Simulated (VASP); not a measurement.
# ZrO2 (P4_2/nmc) under a change of volume, part 3 of 3

Strain engineering needs slopes: what does a change of volume do to the lattice and the band edges of ZrO2?

VASP 6.6.1, plane waves and PAW; the level of theory is named at each step.

So far: Set-up; Relax the crystal, LDA; Relax at fixed volume, LDA; Dielectric response, LDA.

## 5. Gap at another level, r2SCAN

The gap is read on the mesh at a level that opens it further.

Level: r2SCAN; plane waves and PAW (Zr_sv, O).

Contents of INCAR:

```
SYSTEM = ZrO2
PREC = Accurate
ENCUT = 600
EDIFF = 1E-06
NELM = 100
ISMEAR = 0
SIGMA = 0.02
LREAL = .FALSE.
ALGO = Normal
METAGGA = R2SCAN
LASPH = .TRUE.
NBANDS = 28
LWAVE = .FALSE.
LCHARG = .FALSE.
KPAR = 4
```

Contents of POSCAR:

```
ZrO2
1.0
    3.5400046342      0.0000000000      0.0000000000
    0.0000000000      3.5400046342      0.0000000000
    0.0000000000      0.0000000000      5.0636350923
Zr O
2 4
Direct
    0.0000000000      0.0000000000      0.0000000000
    0.5000000000      0.5000000000      0.5000000000
    0.0000000000      0.5000000000      0.2131363647
    0.0000000000      0.5000000000      0.7131363647
    0.5000000000      0.0000000000      0.2868636353
    0.5000000000      0.0000000000      0.7868636353
```

Contents of KPOINTS:

```
Automatic mesh
0
Gamma
7 7 5
0 0 0
```

Potentials, in the order of the species: Zr_sv and O (LDA family, release 64).

Launch:

```
> mpirun -np 4 vasp_std
```

Log:

```text
[banner, memory and clock lines left out]
running    4 mpi-ranks, on    1 nodes
[...]
|                                                                             |
|               ----> ADVICE to this user running VASP <----                  |
|                                                                             |
|     You enforced a specific xc type in the INCAR file but a different       |
|     [... a line on the potential file left out ...]
|     I HOPE YOU KNOW WHAT YOU ARE DOING!                                     |
|                                                                             |

 LDA part: xc-table for (None), standard interpolation
 POSCAR, INCAR and KPOINTS ok, starting setup
[...]
entering main loop
       N       E                     dE             d eps       ncg     rms          rms(c)
DAV:   1    -0.188848186279E+02   -0.18885E+02   -0.30953E+04  1680   0.202E+03
DAV:   2    -0.571551256769E+03   -0.55267E+03   -0.53420E+03  2160   0.507E+02
DAV:   3    -0.606781697982E+03   -0.35230E+02   -0.35093E+02  2448   0.122E+02
DAV:   4    -0.609000773166E+03   -0.22191E+01   -0.22173E+01  2592   0.242E+01
[...]
DAV:  14    -0.577383037730E+03   -0.17773E-05   -0.11188E-05  2184   0.215E-02    0.136E-02
DAV:  15    -0.577383035333E+03    0.23968E-05   -0.71661E-06  1816   0.208E-02    0.319E-03
DAV:  16    -0.577383035322E+03    0.11052E-07   -0.89385E-07   852   0.670E-03
   1 F= -.57738304E+03 E0= -.57738304E+03  d E =-.963681E-68
```

Elapsed: 35 s, on 4 MPI ranks of Intel Xeon 6975P-C (Granite Rapids), shared host; peak memory 0.8 GiB.

From OUTCAR (step 5):

```text
  Total        5.5498461      5.5498461      5.5832202      0.0000000      0.0000000      0.0000000
  in kB      140.1268833    140.1268833    140.9695388      0.0000000      0.0000000      0.0000000
  external PRESSURE =     140.4077684 kB  Pullay stress =       0.0000000 kB

 POSITION                                       TOTAL-FORCE (eV/Angst)
 -----------------------------------------------------------------------------------
      0.00000      0.00000      0.00000        -0.000000     -0.000000     -0.000000
      1.77000      1.77000      2.53182         0.000000     -0.000000     -0.000000
      0.00000      1.77000      1.07924         0.000000     -0.000000     -0.005444
      0.00000      1.77000      3.61106        -0.000000     -0.000000     -0.005444
      1.77000      0.00000      1.45257        -0.000000      0.000000      0.005444
      1.77000      0.00000      3.98439        -0.000000     -0.000000      0.005444
 -----------------------------------------------------------------------------------
    total drift:                                0.000000      0.000000      0.000000

  FREE ENERGIE OF THE ION-ELECTRON SYSTEM (eV)
  ---------------------------------------------------
  free  energy   TOTEN  =      -577.3830353217 eV

  energy  without entropy=     -577.3830353217  energy(sigma->0) =     -577.38303532

[... 1 part as in an earlier step ...]

[... 2 further parts left out ...]
[key lines of the parts left out:]
E-fermi :   7.0852
```

This run gave:

| Item | Value |
| --- | --- |
| energy(sigma→0) of the program | -577.3830 eV |
| stress, compression positive | xx, yy, zz 14.01, 14.01, 14.10 GPa |

The run ends at a pressure of 14.04 GPa, with forces up to 0.0054 eV/Å.

## 6. Gap at another level, TB-mBJ

The gap is read on the mesh at a level that opens it further.

Level: TB-mBJ; plane waves and PAW (Zr_sv, O).

TB-mBJ has no energy functional, so the total energy, stress and pressure in this output mean nothing.

Changes to INCAR since step 5:

```diff
@@ -4,3 +4,3 @@
 EDIFF = 1E-06
-NELM = 100
+NELM = 150
 ISMEAR = 0
@@ -9,3 +9,3 @@
 ALGO = Normal
-METAGGA = R2SCAN
+METAGGA = MBJ
 LASPH = .TRUE.
```

POSCAR is that of step 5.

KPOINTS is that of step 5.

Launch:

```
> mpirun -np 4 vasp_std
```

Log:

```text
[banner, memory and clock lines left out]
running    4 mpi-ranks, on    1 nodes
[...]
[... a notice as in an earlier step ...]

 LDA part: xc-table for (None), standard interpolation
 POSCAR, INCAR and KPOINTS ok, starting setup
[...]
entering main loop
       N       E                     dE             d eps       ncg     rms          rms(c)
DAV:   1     0.420673055977E+03    0.42067E+03   -0.30314E+04  1680   0.198E+03
DAV:   2    -0.107264298131E+03   -0.52794E+03   -0.51136E+03  2184   0.491E+02
DAV:   3    -0.143100128933E+03   -0.35836E+02   -0.35696E+02  2492   0.119E+02
DAV:   4    -0.145642711279E+03   -0.25426E+01   -0.25403E+01  2600   0.248E+01
[...]
DAV:  52    -0.134832422462E+03    0.50385E-05    0.33786E-12   840   0.157E-05    0.395E-06
DAV:  53    -0.134832420092E+03    0.23700E-05   -0.66563E-12   840   0.110E-05    0.323E-06
DAV:  54    -0.134832420006E+03    0.85729E-07   -0.42790E-12   840   0.602E-06
   1 F= -.13483242E+03 E0= -.13483242E+03  d E =-.682014E-24
```

Elapsed: 49 s, on 4 MPI ranks; peak memory 0.85 GiB.

OUTCAR, selected parts (step 6):

```text
  Total      -46.8008714    -46.8008714    -45.7397583      0.0000000      0.0000000      0.0000000
  in kB    -1181.6652378  -1181.6652378  -1154.8734180      0.0000000      0.0000000      0.0000000
  external PRESSURE =   -1172.7346312 kB  Pullay stress =       0.0000000 kB

 POSITION                                       TOTAL-FORCE (eV/Angst)
 -----------------------------------------------------------------------------------
      0.00000      0.00000      0.00000         0.000000      0.000000      0.000000
      1.77000      1.77000      2.53182         0.000000     -0.000000      0.000000
      0.00000      1.77000      1.07924         0.000000      0.000000      0.480089
      0.00000      1.77000      3.61106         0.000000      0.000000      0.480089
      1.77000      0.00000      1.45257         0.000000      0.000000     -0.480089
      1.77000      0.00000      3.98439        -0.000000     -0.000000     -0.480089
 -----------------------------------------------------------------------------------
    total drift:                                0.000000      0.000000      0.000000

  FREE ENERGIE OF THE ION-ELECTRON SYSTEM (eV)
  ---------------------------------------------------
  free  energy   TOTEN  =      -134.8324200061 eV

  energy  without entropy=     -134.8324200061  energy(sigma->0) =     -134.83242001

[... 2 parts as in an earlier step ...]

[... 1 further part left out ...]
[key lines of the parts left out:]
E-fermi :   7.7656
```

## 7. Gap at another level, HSE06

The gap is read on the mesh at a level that opens it further.

Level: HSE06; plane waves and PAW (Zr_sv, O).

Contents of INCAR:

```
SYSTEM = ZrO2
PREC = Accurate
ENCUT = 600
EDIFF = 1E-05
NELM = 100
ISMEAR = 0
SIGMA = 0.02
LREAL = .FALSE.
ALGO = Normal
LHFCALC = .TRUE.
AEXX = 0.25
GGA = PE
HFSCREEN = 0.2
LASPH = .TRUE.
NBANDS = 28
PRECFOCK = Fast
LWAVE = .FALSE.
LCHARG = .FALSE.
KPAR = 4
```

POSCAR is that of step 6.

Contents of KPOINTS:

```
Automatic mesh
0
Gamma
4 4 3
0 0 0
```

Launch:

```
> mpirun -np 4 vasp_std
```

Log:

```text
[banner, memory and clock lines left out]
running    4 mpi-ranks, on    1 nodes
[...]
[... a notice as in an earlier step ...]

 LDA part: xc-table for (Slater+PW92), standard interpolation
 found WAVECAR, reading the header
 POSCAR, INCAR and KPOINTS ok, starting setup
[...]
reading WAVECAR
 the WAVECAR file was read successfully
 initial charge from wavefunction
 entering main loop
       N       E                     dE             d eps       ncg     rms          rms(c)
DAV:   1    -0.693827933668E+02   -0.69383E+02   -0.36064E+00   684   0.137E+01    0.263E+00
DAV:   2    -0.693187163111E+02    0.64077E-01   -0.21272E-01   740   0.409E+00    0.146E+00
DAV:   3    -0.693009608394E+02    0.17755E-01   -0.15105E-01   720   0.235E+00    0.692E-01
DAV:   4    -0.693036048299E+02   -0.26440E-02   -0.12899E-02   924   0.613E-01    0.401E-01
DAV:   5    -0.693021793391E+02    0.14255E-02   -0.31971E-03   688   0.419E-01    0.175E-01
DAV:   6    -0.693021207687E+02    0.58570E-04   -0.77796E-04   780   0.196E-01    0.880E-02
DAV:   7    -0.693020676451E+02    0.53124E-04   -0.30168E-05   524   0.486E-02    0.516E-02
DAV:   8    -0.693020531785E+02    0.14467E-04   -0.44016E-05   588   0.423E-02    0.320E-02
DAV:   9    -0.693020529795E+02    0.19892E-06   -0.69367E-06   336   0.217E-02
   1 F= -.69302053E+02 E0= -.69302053E+02  d E =-.645118E-22
```

It took 2.5 min on 4 MPI ranks; peak memory 1.1 GiB; 7.6 min of CPU time.

From OUTCAR (step 7):

```text
 POSITION                                       TOTAL-FORCE (eV/Angst)
 -----------------------------------------------------------------------------------
      0.00000      0.00000      0.00000         0.000000      0.000000      0.000000
      1.77000      1.77000      2.53182         0.000000     -0.000000      0.000000
      0.00000      1.77000      1.07924         0.000000      0.000000     -0.011590
      0.00000      1.77000      3.61106        -0.000000     -0.000000     -0.011590
      1.77000      0.00000      1.45257        -0.000000     -0.000000      0.011590
      1.77000      0.00000      3.98439         0.000000     -0.000000      0.011590
 -----------------------------------------------------------------------------------
    total drift:                               -0.000000      0.000000     -0.000000

  FREE ENERGIE OF THE ION-ELECTRON SYSTEM (eV)
  ---------------------------------------------------
  free  energy   TOTEN  =       -69.3020529795 eV

  energy  without entropy=      -69.3020529795  energy(sigma->0) =      -69.30205298

[... 1 part as in an earlier step ...]

[... 2 further parts left out ...]
[key lines of the parts left out:]
E-fermi :   6.3025
```

This run gave:

- energy(sigma→0) of the program: -69.3021 eV

## 8. All members

Hybrid runs start from orbitals of a short LDA run, not shown.

Runs beyond LDA use the data sets made with LDA; this shifts their levels slightly, and their total energies have another zero (at TB-mBJ, which has no energy functional, they mean nothing).

The other members went through these steps as far as the tables show, with the same cutoff and, step by step, the same mesh (but for the dielectric runs, see below); 38 runs are not shown. The session took 5.7 core hours (wall time by ranks) on a shared machine.

The dielectric columns come from linear-response runs at LDA, run where the gap exceeds a picked 1.2 eV, on meshes that differ between rows: 6×6×5 at 0.94, 0.96, 0.98, 1, 1.02, 1.04; 6×6×4 at 1.06. A change between rows on different meshes is not the strain's alone.

| volume over the relaxed volume | volume (Å³/atom) | pressure (GPa) | energy above the unstrained row (meV/atom) | gap on the mesh, LDA (eV) | ε∞ (mean) | static ε (mean) | largest Born charge, mean of the diagonal (e) | lowest optical mode (cm⁻¹) | highest mode without LO–TO splitting (cm⁻¹) |
| --- | --- | --- | --- | --- | --- | --- | --- | --- | --- |
| 0.940 | 10.144 | 15.184 | 30.960 | 3.799 | 5.696 | 27.034 | 5.655 | 166.326 | 723.884 |
| 0.960 | 10.360 | 9.531 | 13.684 | 3.875 | 5.667 | 29.529 | 5.606 | 159.942 | 702.091 |
| 0.980 | 10.576 | 4.513 | 3.654 | 3.906 | 5.640 | 33.226 | 5.564 | 152.388 | 682.408 |
| 1 | 10.792 | 0.032 | 0.000 | 3.933 | 5.617 | 38.466 | 5.529 | 145.512 | 662.835 |
| 1.020 | 11.008 | -3.846 | 1.957 | 3.945 | 5.592 | 47.152 | 5.496 | 124.470 | 643.531 |
| 1.040 | 11.223 | -7.230 | 8.841 | 3.937 | 5.568 | 59.578 | 5.468 | 100.299 | 627.169 |
| 1.060 | 11.439 | -10.163 | 20.021 | 3.924 | 5.545 | 90.939 | 5.445 | 74.746 | 615.947 |

A cubic of the pressure in ln(V/V₀) through all rows has the slope −B at V₀: B = 208 GPa, and its curvature gives B′ = 5.5.

Gaps at r2SCAN, read on its mesh alone:

| volume over the relaxed volume | gap (eV) |
| --- | --- |
| 0.940 | 4.487 |
| 0.960 | 4.581 |
| 0.980 | 4.638 |
| 1 | 4.617 |
| 1.020 | 4.600 |
| 1.040 | 4.587 |
| 1.060 | 4.577 |

Gaps at TB-mBJ, read on its mesh alone:

| volume over the relaxed volume | gap (eV) |
| --- | --- |
| 0.940 | 5.032 |
| 0.960 | 5.099 |
| 0.980 | 5.132 |
| 1 | 5.093 |
| 1.020 | 5.058 |
| 1.040 | 5.027 |
| 1.060 | 4.999 |

Gaps at HSE06, read on its mesh alone, with one row partly withheld:

| volume over the relaxed volume | gap (eV) |
| --- | --- |
| 0.940 | 5.607 |
| 0.960 | 5.683 |
| 0.980 | 5.717 |
| 1 | 5.747 |
| 1.020 | 5.762 |
| 1.040 | ? |
| 1.060 | 5.708 |

## 9. A fit to the known rows

The quantity to fit is the gap at HSE06: 5.607, 5.683, 5.717, 5.747, 5.762, 5.708 eV in the rows shown.

Fitting a parabola to the 6 known rows (u: logarithm of the volume ratio) gives E = − 24.70 u² + 0.7620 u + 5.750 in eV; the residuals are 0.0049 eV r.m.s.

At u = 0.03922 this predicts 5.7415 eV.

## 10. Prediction against calculation

The calculation gives 5.7335 eV, so the prediction is 0.0080 eV too high, within twice the residual of the fit.

The rows do not lie on one parabola (a picked bound of 1 % of their span for the r.m.s. residual). Levels that cross, a degenerate level that splits or an edge that moves to another point can do that; which it is was not traced. So the linear term is no slope at zero strain, and none is listed.

## 11. Summary of results

| Quantity | Value |
| --- | --- |
| bulk modulus | 208 GPa |
| gap of the unstrained cell, r2SCAN | 4.62 eV |
| gap of the unstrained cell, TB-mBJ | 5.09 eV |
| gap of the unstrained cell, HSE06 | 5.75 eV |
| error of the predicted row | 8.0 meV |

In words: The slope of the energy gives 0.54 GPa at the relaxed volume where the pressure column has 0.03 GPa, a mark of the finite basis. r2SCAN opens gaps somewhat over GGA but leaves them below measured values as a rule. TB-mBJ is a potential fitted for gaps; it has no energy functional, so its total energies and forces mean nothing, and its bands tend to come out too narrow. HSE06 ran on a coarser mesh than the semilocal levels. Temperature, zero-point motion and excitons are left out.

[Lines on the potential files, build, host, timing and source positions are cut from VASP's logs without a mark.]

[Logs are printed without paths, hosts, clocks, repeated set-up lines and the standing remarks that a program may print on its own settings, such as how far it seeks lower states.]

[Hosts, paths, dates, database ids (printed as entryN), source tags and the programs' standing remarks are cut or masked in the printed files.]

[In band tables of VASP the shares of atoms and orbitals are scaled to a sum of 1 inside the atoms' spheres.]
